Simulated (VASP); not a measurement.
# ZrCd (P4/nmm) in VASP: single point with PBEsol

Aim: the single point of ZrCd with PBEsol.

Program: VASP 6.6.1. These are calculated values, not measurements. Logs are shortened: lines on timing, memory, paths and dates and some standing lists are left out, and cuts for length are marked.

## (1) The cell of the first run

The structure is tetragonal, space group P4/nmm (No. 129). Conventional cell: a = 3.082 Å, b = 3.082 Å, c = 8.862 Å, α = 90.00°, β = 90.00°, γ = 90.00°. Within 4.1 Å of Zr (site symmetry 4mm) lie 8 Zr at 3.08 to 3.15 Å and 4 Cd at 3.13 Å. Within 4.0 Å of Cd (site symmetry 4mm) lie 8 Cd at 3.02 to 3.08 Å and 4 Zr at 3.13 Å.

## (2) Single point, PBEsol

INCAR reads:

```
  PREC = Accurate
  ENCUT = 520
  EDIFF = 1E-7
  ISMEAR = -1
  SIGMA = 0.0776
  LREAL = Auto
  LASPH = True
  NELM = 60
  ALGO = Fast
  ISIF = 2
  LWAVE = False
  LCHARG = True
  GGA = PS
  LELF = True
  LVHAR = True
  NBANDS = 136
```

KPOINTS reads:

```
Automatic mesh
0
Gamma
  4 4 2
  0.5 0.5 0.5
```

POSCAR reads:

```
ZrCd
1.0
   -3.0816090511      6.1632181022      0.0000000000
   -6.1632181022     -3.0816090511      0.0000000000
    0.0000000000      0.0000000000      8.8620364424
Zr Cd
10 10
Direct
    0.4000000000      0.3000000000      0.8718466173
    0.8000000000      0.1000000000      0.8718466173
    0.2000000000      0.9000000000      0.8718466173
    0.6000000000      0.7000000000      0.8718466173
    1.0000000000      0.5000000000      0.8718466173
    0.7000000000      0.4000000000      0.1281533827
    0.1000000000      0.2000000000      0.1281533827
    0.5000000000      0.0000000000      0.1281533827
    0.9000000000      0.8000000000      0.1281533827
    0.3000000000      0.6000000000      0.1281533827
    0.4000000000      0.3000000000      0.3820392325
    0.8000000000      0.1000000000      0.3820392325
    0.2000000000      0.9000000000      0.3820392325
    0.6000000000      0.7000000000      0.3820392325
    1.0000000000      0.5000000000      0.3820392325
    0.3000000000      0.6000000000      0.6179607675
    0.7000000000      0.4000000000      0.6179607675
    0.1000000000      0.2000000000      0.6179607675
    0.5000000000      0.0000000000      0.6179607675
    0.9000000000      0.8000000000      0.6179607675
```

Potentials or basis: VASP PAW PBE potentials, release 64 (Zr_sv, Cd).

Launch:

```sh
> cat potpaw_PBE.64/Zr_sv/POTCAR potpaw_PBE.64/Cd/POTCAR > POTCAR
> mpirun -np 1 vasp_std > vasp.out
```

OUTCAR:

```text
PREC = Accurate
   ENCUT = 520
   EDIFF = 1E-7
   ISMEAR = -1
   LREAL = Auto
   LASPH = True
   NELM = 60
   ISIF = 2
   GGA = PS

 ion  position               nearest neighbor table
   1  0.400  0.300  0.872-   2 3.08   3 3.08   5 3.08   4 3.08  18 3.13  19 3.13  16 3.13  17 3.13
                             7 3.15   8 3.15   6 3.15  10 3.15
   2  0.800  0.100  0.872-   1 3.08   4 3.08   5 3.08   3 3.08  17 3.13  19 3.13  18 3.13  20 3.13
                             6 3.15   8 3.15   7 3.15   9 3.15
   3  0.200  0.900  0.872-   1 3.08   4 3.08   5 3.08   2 3.08  16 3.13  19 3.13  18 3.13  20 3.13
                            10 3.15   8 3.15   9 3.15   7 3.15
   4  0.600  0.700  0.872-   2 3.08   3 3.08   5 3.08   1 3.08  20 3.13  19 3.13  16 3.13  17 3.13
                             9 3.15   8 3.15   6 3.15  10 3.15
   5  0.000  0.500  0.872-   1 3.08   2 3.08   3 3.08   4 3.08  16 3.13  17 3.13  18 3.13  20 3.13
                             6 3.15   7 3.15   9 3.15  10 3.15
   6  0.700  0.400  0.128-   7 3.08   9 3.08   8 3.08  10 3.08  12 3.13  15 3.13  14 3.13  11 3.13
                             2 3.15   5 3.15   4 3.15   1 3.15
   7  0.100  0.200  0.128-   6 3.08  10 3.08   8 3.08   9 3.08  11 3.13  15 3.13  13 3.13  12 3.13
                             1 3.15   5 3.15   3 3.15   2 3.15
   8  0.500  0.000  0.128-   6 3.08   7 3.08   9 3.08  10 3.08  11 3.13  12 3.13  13 3.13  14 3.13
                             1 3.15   2 3.15   3 3.15   4 3.15
   9  0.900  0.800  0.128-   6 3.08  10 3.08   8 3.08   7 3.08  14 3.13  15 3.13  12 3.13  13 3.13
[... 30 lines left out ...]
 A1 = (  -3.0816090511,   6.1632181022,   0.0000000000)
 A2 = (  -6.1632181022,  -3.0816090511,   0.0000000000)
 A3 = (   0.0000000000,   0.0000000000,   8.8620364424)

Analysis of symmetry for initial positions (statically):
=====================================================================
 Subroutine PRICEL returns following result:

  LATTYP: Found a simple tetragonal cell.
 ALAT       =     3.0816090511
 C/A-ratio  =     2.8757821954

  Lattice vectors:

 A1 = (  -3.0816090511,   0.0000000000,   0.0000000000)
 A2 = (  -0.0000000000,  -3.0816090511,   0.0000000000)
 A3 = (   0.0000000000,   0.0000000000,   8.8620364424)

   5 primitive cells build up your supercell.

 Routine SETGRP: Setting up the symmetry group for a
 simple tetragonal supercell.

 Subroutine GETGRP returns: Found  8 space group operations
 (whereof  4 operations were pure point group operations)
 out of a pool of 16 trial point group operations.

The static configuration has the point symmetry S_4 .
 The point group associated with its full space group is C_4h.

Analysis of symmetry for dynamics (positions and initial velocities):
[... 115 lines left out ...]
   TEBEG  =    0.0;   TEEND  =   0.0 temperature during run
   PSTRESS=    0.0 pullay stress
   NELECT =     240.0000    total number of electrons
   NUPDOWN=      -1.0000    fix difference up-down
   EMIN   =  10.00;   EMAX   =-10.00  energy-range for DOS
   EFERMI =   0.00;   METHOD = LEGACY
   ISMEAR =    -1;   SIGMA  =   0.08  broadening in eV -4-tet -1-fermi 0-gaus
   EFERMI_NEDOS =   21; number of points for ismear=-14 and -15
   IALGO  =     68    algorithm
   IMIX   =      4    mixing-type and parameters
     AMIX     =   0.40;   BMIX     =  1.00
     AMIX_MAG =   1.60;   BMIX_MAG =  1.00
  volume/ion in A,a.u.               =      21.04       141.98
  Fermi-wavevector in a.u.,A,eV,Ry     =   1.357664  2.565613 25.078968  1.843252
  Thomas-Fermi vector in A             =   2.484563
   LORBIT       =      0    0 simple, 1 ext, 2 COOP (PROOUT), +10 PAW based schemes
   GGA     = PS    functional components
   LHFCALC =     F    Hartree Fock is set to
   AEXX    =    0.0000 exact exchange contribution
   IVDW    =     0    specifies the selected vdW correction
   LEPSILON=     F    determine dielectric tensor
   LRPA    =     F    only Hartree local field effects (RPA)
 non-spin polarized calculation
 RMM-DIIS sequential band-by-band and
  energy-cutoff  :      520.00
  volume of cell :      420.78
 maximum number of plane-waves:     11342
 NGX is ok and might be reduce to    54
   NGX = 25   NGY = 25   NGZ = 33

 number of electron     240.0000021 magnetization

 Free energy of the ion-electron system (eV)
  ---------------------------------------------------
  ext. energy  EPLUGINS =         0.00000000
  ---------------------------------------------------
  free energy    TOTEN  =      -105.79402461 eV

  energy without entropy =     -105.51646259  energy(sigma->0) =     -105.65524360

 E-fermi :   6.3510     XC(G=0): -11.5408

 val. band max:        6.3136899012   @ k =  -0.3750   0.1250  -0.2500
 cond. band min:       6.4125888666   @ k =   0.3750   0.3750   0.2500
 fundamental gap:      0.0988989654
 Fermi energy:         6.3509633198

 k-point     1 :       0.1250    0.1250    0.2500
  band No.  band energies     occupation
      1     -42.2474      2.00000
      2     -42.1420      2.00000
      3     -42.1367      2.00000
      4     -42.1338      2.00000
      5     -42.1055      2.00000
      6     -42.1010      2.00000
[... 529 lines left out ...]
    131       8.0463      0.00000
    132       8.1635      0.00000
 [bands above 132 left out]

------------------------ aborting loop because EDIFF is reached ----------------------------------------

  FORCE on cell =-STRESS in cart. coord.  units (eV):
  Direction    XX          YY          ZZ          XY          YZ          ZX
  --------------------------------------------------------------------------------------
  -------------------------------------------------------------------------------------
  Total        1.0643038      1.0643038      0.4495751      0.0000000      0.0000000     -0.0000000
  in kB        4.0524493      4.0524493      1.7118047      0.0000001      0.0000000     -0.0000000
  external PRESSURE =       3.2722345 kB  Pullay stress =       0.0000000 kB

 VOLUME and BASIS-vectors are now :
 -----------------------------------------------------------------------------
  energy-cutoff  :      520.00
  volume of cell :      420.78
      direct lattice vectors                 reciprocal lattice vectors
    -3.081609051  6.163218102  0.000000000    -0.064901159  0.129802319  0.000000000
    -6.163218102 -3.081609051  0.000000000    -0.129802319 -0.064901159  0.000000000
     0.000000000  0.000000000  8.862036442     0.000000000  0.000000000  0.112840881

 POSITION                                       TOTAL-FORCE (eV/Angst)
 -----------------------------------------------------------------------------------
     -3.08161      1.54080      7.72634        -0.000000     -0.000000      0.022589
     -3.08161      4.62241      7.72634        -0.000000     -0.000000      0.022589
     -6.16322     -1.54080      7.72634        -0.000000     -0.000000      0.022589
     -6.16322      1.54080      7.72634        -0.000000      0.000000      0.022589
     -3.08161     -1.54080      7.72634        -0.000000      0.000000      0.022589
     -4.62241      3.08161      1.13570         0.000000     -0.000000     -0.022589
[... 12 lines left out ...]
     -1.54080      3.08161      5.47639         0.000000      0.000000      0.014525
     -7.70402      3.08161      5.47639         0.000000     -0.000000      0.014525
 -----------------------------------------------------------------------------------
    total drift:                               -0.000000     -0.000000      0.000000

  FREE ENERGIE OF THE ION-ELECTRON SYSTEM (eV)
  ---------------------------------------------------
  free  energy   TOTEN  =      -105.7940246137 eV

  energy  without entropy=     -105.5164625859  energy(sigma->0) =     -105.65524360
```

OSZICAR:

```text
N       E                     dE             d eps       ncg     rms          rms(c)
DAV:   1     0.264087811134E+04    0.26409E+04   -0.12618E+05  1088   0.180E+03
DAV:   2     0.112034942279E+03   -0.25288E+04   -0.24729E+04  1120   0.535E+02
DAV:   3    -0.949376294920E+02   -0.20697E+03   -0.20000E+03  1496   0.135E+02
[... 24 lines left out ...]
RMM:  28    -0.105794023681E+03   -0.34733E-06   -0.70550E-06  1644   0.628E-03    0.247E-03
RMM:  29    -0.105794023983E+03   -0.30252E-06   -0.33204E-06  1137   0.487E-03    0.208E-03
RMM:  30    -0.105794024284E+03   -0.30043E-06   -0.29020E-06  1337   0.459E-03    0.143E-03
RMM:  31    -0.105794024569E+03   -0.28585E-06   -0.29154E-06  1358   0.431E-03    0.829E-04
RMM:  32    -0.105794024614E+03   -0.44300E-07   -0.78096E-07  1025   0.358E-03
   1 F= -.10579402E+03 E0= -.10565524E+03  d E =-.277562E+00
```

Run time: 33 min. Hardware: 1 thread of Intel Xeon 8259CL, shared host; peak memory 0.54 GiB.

Results:

| Item | Value |
| --- | --- |
| Free energy | -105.7940 eV |
| Pressure | 0.3 GPa |
| Largest force | 0.023 eV/Å |
| Band gap on the k mesh | zero (bands 120 and 121 overlap by 0.19 eV) |

Forces on the atoms (eV/Å):
```
Zr   0.000  0.000  0.023
Zr   0.000  0.000  0.023
Zr   0.000  0.000  0.023
Zr   0.000  0.000  0.023
Zr   0.000  0.000  0.023
Zr   0.000  0.000 -0.023
Zr   0.000  0.000 -0.023
Zr   0.000  0.000 -0.023
Zr   0.000  0.000 -0.023
Zr   0.000  0.000 -0.023
Cd   0.000  0.000 -0.015
Cd   0.000  0.000 -0.015
Cd   0.000  0.000 -0.015
Cd   0.000  0.000 -0.015
Cd   0.000  0.000 -0.015
Cd   0.000  0.000  0.015
Cd   0.000  0.000  0.015
Cd   0.000  0.000  0.015
Cd   0.000  0.000  0.015
Cd   0.000  0.000  0.015
```

Caveat: the PAW data sets were made with another functional, which shifts forces and pressure a little.

The gap in the log of VASP goes by the Fermi energy; the results here count the filled bands.